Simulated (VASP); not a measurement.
# Be5Co (F-43m) in VASP: notebook

Runs on Be5Co. Level: PBEsol. Tasks: single point, relaxation of cell and atoms.

Everything below comes from runs of VASP 6.6.1. Logs are shortened: lines on timing, memory, paths and dates and some standing lists are left out, and cuts for length are marked.

## 1. The cell of the first run

It takes space group F-43m (No. 216, cubic). Conventional cell: a = 5.745 Å, b = 5.745 Å, c = 5.745 Å, α = 90.00°, β = 90.00°, γ = 90.00°. Within 3.1 Å of Be (site symmetry -43m) lie 12 Be at 2.38 Å and 4 Co at 2.49 Å. Be (site symmetry 3m) has 9 Be at 2.02 to 2.38 Å and 3 Co at 2.38 Å within 2.7 Å. Within 3.1 Å of Co (site symmetry -43m) lie 16 Be at 2.38 to 2.49 Å.

## 2. Single point, PBEsol, collinear spin, ferromagnetic start

INCAR reads:

```
SYSTEM = Be5Co
PREC = Accurate
ENCUT = 600
EDIFF = 1E-6
ISMEAR = 0
SIGMA = 0.05
LREAL = .False.
LASPH = .True.
NELM = 200
ALGO = Normal
ISIF = 2
LWAVE = .False.
LCHARG = .True.
ISPIN = 2
MAGMOM = 0 0 0 0 0 2.5
LORBIT = 11
LMAXMIX = 4
GGA = PS
LELF = .True.
LVHAR = .True.
NBANDS = 22
GGA_COMPAT = .False.
```

KPOINTS reads:

```
regular mesh
0
Gamma
  7 7 7
  0 0 0
```

POSCAR reads:

```
Be5Co
1.0
    4.0624751751      0.0000000000      0.0000000000
    2.0312375875      3.5182067038      0.0000000000
    2.0312375875      1.1727355679      3.3169970905
Be Co
5 1
Direct
    0.2500000000      0.2500000000      0.2500000000
    0.6256253213      0.6256253213      0.1231240360
    0.6256253213      0.1231240360      0.6256253213
    0.1231240360      0.6256253213      0.6256253213
    0.6256253213      0.6256253213      0.6256253213
    0.0000000000      0.0000000000      0.0000000000
```

Potentials or basis: VASP PAW PBE potentials, release 64 (Be, Co).

Run with:

```console
$ cat potpaw_PBE.64/Be/POTCAR potpaw_PBE.64/Co/POTCAR > POTCAR
$ mpirun -np 1 vasp_std > vasp.out
```

OUTCAR:

```text
SYSTEM = Be5Co
   PREC = Accurate
   ENCUT = 600
   EDIFF = 1E-6
   ISMEAR = 0
   LREAL = .False.
   LASPH = .True.
   NELM = 200
   ISIF = 2
   ISPIN = 2
   LORBIT = 11
   GGA = PS

 ion  position               nearest neighbor table
   1  0.250  0.250  0.250-   4 2.38   3 2.38   2 2.38   5 2.38   5 2.38   5 2.38   3 2.38   2 2.38
                             4 2.38   4 2.38   3 2.38   2 2.38   6 2.49   6 2.49   6 2.49   6 2.49
   2  0.626  0.626  0.123-   5 2.02   3 2.02   4 2.02   5 2.04   3 2.04   4 2.04   6 2.38   6 2.38
                             6 2.38   1 2.38   1 2.38   1 2.38
   3  0.626  0.123  0.626-   5 2.02   2 2.02   4 2.02   5 2.04   2 2.04   4 2.04   6 2.38   6 2.38
                             6 2.38   1 2.38   1 2.38   1 2.38
   4  0.123  0.626  0.626-   2 2.02   3 2.02   5 2.02   2 2.04   3 2.04   5 2.04   6 2.38   6 2.38
                             6 2.38   1 2.38   1 2.38   1 2.38
   5  0.626  0.626  0.626-   2 2.02   3 2.02   4 2.02   2 2.04   3 2.04   4 2.04   6 2.38   6 2.38
                             6 2.38   1 2.38   1 2.38   1 2.38
   6  0.000  0.000  0.000-   3 2.38   2 2.38   4 2.38   4 2.38   3 2.38   2 2.38   5 2.38   5 2.38
                             5 2.38   4 2.38   3 2.38   2 2.38   1 2.49   1 2.49   1 2.49   1 2.49

  LATTYP: Found a face centered cubic cell.
 ALAT       =     5.7452074893

  Lattice vectors:

 A1 = (   4.0624751751,   0.0000000000,   0.0000000000)
 A2 = (   2.0312375875,   3.5182067038,   0.0000000000)
 A3 = (   2.0312375875,   1.1727355679,   3.3169970905)

Analysis of symmetry for initial positions (statically):
=====================================================================
 Subroutine PRICEL returns:
 Original cell was already a primitive cell.

 Routine SETGRP: Setting up the symmetry group for a
 face centered cubic supercell.

 Subroutine GETGRP returns: Found 24 space group operations
 (whereof 24 operations were pure point group operations)
 out of a pool of 48 trial point group operations.

The static configuration has the point symmetry T_d .

Analysis of symmetry for dynamics (positions and initial velocities):
=====================================================================
 Subroutine PRICEL returns:
 Original cell was already a primitive cell.

 Routine SETGRP: Setting up the symmetry group for a
 face centered cubic supercell.

 Subroutine GETGRP returns: Found 24 space group operations
 (whereof 24 operations were pure point group operations)
 out of a pool of 48 trial point group operations.

The dynamic configuration has the point symmetry T_d .

Analysis of structural, dynamic, and magnetic symmetry:
=====================================================================
 Subroutine PRICEL returns:
 Original cell was already a primitive cell.

 Routine SETGRP: Setting up the symmetry group for a
 face centered cubic supercell.

 Subroutine GETGRP returns: Found 24 space group operations
 (whereof 24 operations were pure point group operations)
 out of a pool of 48 trial point group operations.

The overall configuration has the point symmetry T_d .

 Subroutine INISYM returns: Found 24 space group operations
 (whereof 24 operations are pure point group operations),
 and found     1 'primitive' translations

----------------------------------------------------------------------------------------

                                     Primitive cell

  volume of cell :      47.4086

  direct lattice vectors                    reciprocal lattice vectors
     4.062475175  0.000000000  0.000000000     0.246155350 -0.142117858 -0.100492501
     2.031237588  3.518206704  0.000000000     0.000000000  0.284235716 -0.100492501
     2.031237588  1.172735568  3.316997091     0.000000000  0.000000000  0.301477503

  length of vectors
     4.062475175  4.062475175  4.062475175     0.301477503  0.301477503  0.301477503

  position of ions in fractional coordinates (direct lattice)
     0.250000000  0.250000000  0.250000000
     0.625625321  0.625625321  0.123124036
     0.625625321  0.123124036  0.625625321
     0.123124036  0.625625321  0.625625321
     0.625625321  0.625625321  0.625625321
     0.000000000  0.000000000  0.000000000

[... 55 lines left out ...]
 -0.428571  0.428571  0.142857     24.000000
 -0.285714  0.428571  0.142857     24.000000
   k-points           NKPTS =     20   k-points in BZ     NKDIM =     20   number of bands    NBANDS=     22
   number of dos      NEDOS =    301   number of ions     NIONS =      6
   total plane-waves  NPLWV =  32768
   dimension x,y,z NGX =    32 NGY =   32 NGZ =   32
   dimension x,y,z NGXF=    64 NGYF=   64 NGZF=   64
   ions per type =               5   1
   NGX,Y,Z   is equivalent  to a cutoff of  13.10, 13.10, 13.10 a.u.
   NGXF,Y,Z  is equivalent  to a cutoff of  26.19, 26.19, 26.19 a.u.
 SYSTEM =  Be5Co
   PREC   = accura    normal or accurate (medium, high low for compatibility)
   ISTART =      0    job   : 0-new  1-cont  2-samecut
   ICHARG =      2    charge: 1-file 2-atom 10-const
   ISPIN  =      2    spin polarized calculation?
   LNONCOLLINEAR =      F non collinear calculations
   LSORBIT =      F    spin-orbit coupling
   LASPH  =      T    aspherical Exc in radial PAW
   ENCUT  =  600.0 eV  44.10 Ry    6.64 a.u.   8.11  8.11  8.11*2*pi/ulx,y,z
   NELM   =    200;   NELMIN=  2; NELMDL= -5     # of ELM steps
   EDIFF  = 0.1E-05   stopping-criterion for ELM
   LREAL  =      F    real-space projection
   EDIFFG = 0.1E-04   stopping-criterion for IOM
   NSW    =      0    number of steps for IOM
   IBRION =     -1    ionic relax: 0-MD 1-quasi-New 2-CG
   NFREE  =      0    steps in history (QN), initial steepest desc. (CG)
   ISIF   =      2    stress and relaxation
   ISYM   =      2    0-nonsym 1-usesym 2-fastsym
   POTIM  = 0.5000    time-step for ionic-motion
   TEBEG  =    0.0;   TEEND  =   0.0 temperature during run
   PSTRESS=    0.0 pullay stress
   NELECT =      19.0000    total number of electrons
   NUPDOWN=      -1.0000    fix difference up-down
   EMIN   =  10.00;   EMAX   =-10.00  energy-range for DOS
   EFERMI =   0.00;   METHOD = LEGACY
   ISMEAR =     0;   SIGMA  =   0.05  broadening in eV -4-tet -1-fermi 0-gaus
   EFERMI_NEDOS =   21; number of points for ismear=-14 and -15
   IALGO  =     38    algorithm
   IMIX   =      4    mixing-type and parameters
     AMIX     =   0.40;   BMIX     =  1.00
     AMIX_MAG =   1.60;   BMIX_MAG =  1.00
  volume/ion in A,a.u.               =       7.90        53.32
  Fermi-wavevector in a.u.,A,eV,Ry     =   1.206999  2.280898 19.821607  1.456847
  Thomas-Fermi vector in A             =   2.342650
   LORBIT       =     11    0 simple, 1 ext, 2 COOP (PROOUT), +10 PAW based schemes
   GGA     = PS    functional components
   LHFCALC =     F    Hartree Fock is set to
   AEXX    =    0.0000 exact exchange contribution
   IVDW    =     0    specifies the selected vdW correction
   LEPSILON=     F    determine dielectric tensor
   LRPA    =     F    only Hartree local field effects (RPA)
 spin polarized calculation
 Gauss-broadening in eV      SIGMA  =   0.05
  energy-cutoff  :      600.00
  volume of cell :       47.41
 maximum number of plane-waves:      1600
   NGX = 17   NGY = 17   NGZ = 17

 number of electron      19.0000005 magnetization       0.1017816

 Free energy of the ion-electron system (eV)
  ---------------------------------------------------
  ext. energy  EPLUGINS =         0.00000000
  ---------------------------------------------------
  free energy    TOTEN  =       -28.88822111 eV

  energy without entropy =      -28.88405155  energy(sigma->0) =      -28.88613633

 E-fermi :   7.0880     XC(G=0): -11.4720

 val. band max:        7.0661633873   @ k =  -0.1429   0.1429   0.0000
 cond. band min:       7.0895548285   @ k =   0.4286   0.2857   0.1429
 fundamental gap:      0.0233914412
 Fermi energy:         7.0880328326

 spin component 1

 k-point     1 :       0.0000    0.0000    0.0000
  band No.  band energies     occupation
      1      -2.9690      1.00000
      2       3.9844      1.00000
      3       4.0768      1.00000
      4       4.0768      1.00000
      5       4.0768      1.00000
      6       5.2570      1.00000
[... 469 lines left out ...]
     20      20.0409      0.00000
     21      20.8295      0.00000
 Fermi energy:         7.0880328326

 spin component 2

 k-point     1 :       0.0000    0.0000    0.0000
  band No.  band energies     occupation
      1      -2.9591      1.00000
      2       4.0052      1.00000
      3       4.1056      1.00000
      4       4.1056      1.00000
      5       4.1056      1.00000
      6       5.3240      1.00000
[... 469 lines left out ...]
     20      20.0495      0.00000
     21      20.8399      0.00000
 [bands above 21 left out]

------------------------ aborting loop because EDIFF is reached ----------------------------------------

  FORCE on cell =-STRESS in cart. coord.  units (eV):
  Direction    XX          YY          ZZ          XY          YZ          ZX
  --------------------------------------------------------------------------------------
  -------------------------------------------------------------------------------------
  Total        0.1454166      0.1454166      0.1454166     -0.0000000     -0.0000000     -0.0000000
  in kB        4.9143658      4.9143658      4.9143658     -0.0000000     -0.0000000     -0.0000000
  external PRESSURE =       4.9143658 kB  Pullay stress =       0.0000000 kB

 VOLUME and BASIS-vectors are now :
 -----------------------------------------------------------------------------
  energy-cutoff  :      600.00
  volume of cell :       47.41
      direct lattice vectors                 reciprocal lattice vectors
     4.062475175  0.000000000  0.000000000     0.246155350 -0.142117858 -0.100492501
     2.031237588  3.518206704  0.000000000     0.000000000  0.284235716 -0.100492501
     2.031237588  1.172735568  3.316997091     0.000000000  0.000000000  0.301477503

 POSITION                                       TOTAL-FORCE (eV/Angst)
 -----------------------------------------------------------------------------------
      2.03124      1.17274      0.82925        -0.000000     -0.000000      0.000000
      4.06248      2.34547      0.40840        -0.000000     -0.000000      0.014392
      4.06248      1.16687      2.07520        -0.000000      0.013569     -0.004797
      3.04178      2.93477      2.07520         0.011751     -0.006785     -0.004797
      5.08317      2.93477      2.07520        -0.011751     -0.006785     -0.004797
      0.00000      0.00000      0.00000        -0.000000     -0.000000      0.000000
 -----------------------------------------------------------------------------------
    total drift:                               -0.000000     -0.000000     -0.000000

  FREE ENERGIE OF THE ION-ELECTRON SYSTEM (eV)
  ---------------------------------------------------
  free  energy   TOTEN  =       -28.8882211068 eV

  energy  without entropy=      -28.8840515515  energy(sigma->0) =      -28.88613633

 total charge

# of ion       s       p       d       tot
------------------------------------------
    1        0.359   0.639   0.000   0.998
    2        0.464   0.866   0.000   1.330
    3        0.464   0.866   0.000   1.330
    4        0.464   0.866   0.000   1.330
    5        0.464   0.866   0.000   1.330
    6        0.447   0.565   7.408   8.421
--------------------------------------------------
tot          2.663   4.667   7.408  14.738

 magnetization (x)

# of ion       s       p       d       tot
------------------------------------------
    1       -0.000   0.001   0.000   0.000
    2        0.000   0.003   0.000   0.003
    3        0.000   0.003   0.000   0.003
    4        0.000   0.003   0.000   0.003
    5        0.000   0.003   0.000   0.003
    6        0.001   0.004   0.077   0.082
--------------------------------------------------
tot          0.001   0.016   0.077   0.094
```

It took 55 s on 1 thread of Intel Xeon (Emerald Rapids), shared host; peak memory 0.22 GiB.

Results:

- Free energy: -28.8882 eV
- Pressure: 0.5 GPa
- Largest force: 0.014 eV/Å
- Net moment: 0.10 μB per cell
- Site moments: Be +0.00; Co +0.08 μB
- Valence electrons inside the program's atomic spheres: Be 1.00, 1.33 (each value once); Co 8.42

Forces in eV/Å, atoms in the order of the input:
```
Be   0.000  0.000  0.000
Be   0.000  0.000  0.014
Be   0.000  0.014 -0.005
Be   0.012 -0.007 -0.005
Be  -0.012 -0.007 -0.005
Co   0.000  0.000  0.000
```

Caveat: the PAW data sets were made with another functional, which shifts forces and pressure a little.

## 3. Relaxation of cell and atoms, PBEsol, collinear spin, ferromagnetic start

This run uses another cell than the first one, of 8.00 Å³/atom.

INCAR reads:

```
ALGO = Normal
EDIFF = 1E-7
EDIFFG = -0.01
ENCUT = 600
GGA = PS
GGA_COMPAT = False
IBRION = 2
ISIF = 3
ISMEAR = 0
ISPIN = 2
LASPH = True
LCHARG = False
LMAXMIX = 4
LORBIT = 11
LREAL = False
LWAVE = False
MAGMOM = 0 0 0 0 0 2.5
NELM = 200
NELMIN = 4
NSW = 50
PREC = Accurate
SIGMA = 0.05
```

KPOINTS reads:

```
k-points
0
Gamma
  7 7 7
```

POSCAR reads:

```
Be5Co
1.0
    4.0784870000      0.0000000000      0.0000000000
    2.0392435000      3.5320733510      0.0000000000
    2.0392435000      1.1773577837      3.3300706909
Be Co
5 1
Direct
    0.2500000000      0.2500000000      0.2500000000
    0.6255730000      0.6255730000      0.1232820000
    0.6255730000      0.1232820000      0.6255730000
    0.1232820000      0.6255730000      0.6255730000
    0.6255730000      0.6255730000      0.6255730000
    0.0000000000      0.0000000000      0.0000000000
```

Potentials or basis: VASP PAW PBE potentials, release 64 (Be, Co).

Run with:

```console
$ cat potpaw_PBE.64/Be/POTCAR potpaw_PBE.64/Co/POTCAR > POTCAR
$ mpirun -np 1 vasp_std > vasp.out
```

Wall time 2.6 min (1 thread of Intel Xeon 8481C, shared host); peak memory 0.25 GiB.

It converged, with:

```
Free energy                                           : -28.8884 eV
Relaxed volume                                        : 7.91 Å³/atom
Relaxed cell                                          : a = 4.064 Å, b = 4.064 Å, c = 4.064 Å, α = 60.00°, β = 60.00°, γ = 60.00°
Space group after relaxing (to 0.1 Å)                 : F-43m (No. 216)
Energy gained by relaxing                             : 0.3 meV/atom
Ionic steps                                           : 2
Pressure after relaxing                               : 0.2 GPa
Largest force after relaxing                          : 0.008 eV/Å
Net moment                                            : 0.10 μB per cell
Site moments                                          : Be +0.00; Co +0.08 μB
Valence electrons inside the program's atomic spheres : Be 1.00, 1.33 (each value once); Co 8.42
```

Forces in eV/Å, atoms in the order of the input:
```
Be   0.000  0.000  0.000
Be   0.000  0.000  0.008
Be   0.000  0.007 -0.003
Be   0.006 -0.004 -0.003
Be  -0.006 -0.004 -0.003
Co   0.000  0.000  0.000
```

Step by step:
| step | energy change (eV) | largest force (eV/Å) | pressure (GPa) | volume (Å³) |
| --- | --- | --- | --- | --- |
| 1 | 0.0000 | 0.0068 | -1.44 | 47.97 |
| 2 | -0.0020 | 0.0076 | 0.15 | 47.48 |

Final structure:
```cif
data_structure
_symmetry_space_group_name_H-M 'P 1'
_symmetry_Int_Tables_number 1
_cell_length_a 4.0644
_cell_length_b 4.0644
_cell_length_c 4.0644
_cell_angle_alpha 60.000
_cell_angle_beta 60.000
_cell_angle_gamma 60.000
_cell_volume 47.48
loop_
_atom_site_label
_atom_site_type_symbol
_atom_site_fract_x
_atom_site_fract_y
_atom_site_fract_z
_atom_site_occupancy
Be1 Be 0.25000 0.25000 0.25000 1
Be2 Be 0.62561 0.62561 0.12318 1
Be3 Be 0.62561 0.12318 0.62561 1
Be4 Be 0.12318 0.62561 0.62561 1
Be5 Be 0.62561 0.62561 0.62561 1
Co1 Co 0.00000 0.00000 0.00000 1
```

Levels at points of the mesh, in eV from the Fermi level:
Spin up:
| k point | band 6 | band 7 | band 8 | band 9 | band 10 | band 11 | band 12 | band 13 | band 14 |
| --- | --- | --- | --- | --- | --- | --- | --- | --- | --- |
| (0.00, 0.00, 0.00) | -1.83 | -1.83 | 0.86 | 0.86 | 0.86 | 3.87 | 3.87 | 3.87 | 4.76 |
Spin down:
| k point | band 6 | band 7 | band 8 | band 9 | band 10 | band 11 | band 12 | band 13 |
| --- | --- | --- | --- | --- | --- | --- | --- | --- |
| (0.00, 0.00, 0.00) | -1.76 | -1.76 | 0.89 | 0.89 | 0.89 | 3.89 | 3.89 | 3.89 |

Caveat: the PAW data sets were made with another functional, which shifts forces and pressure a little.
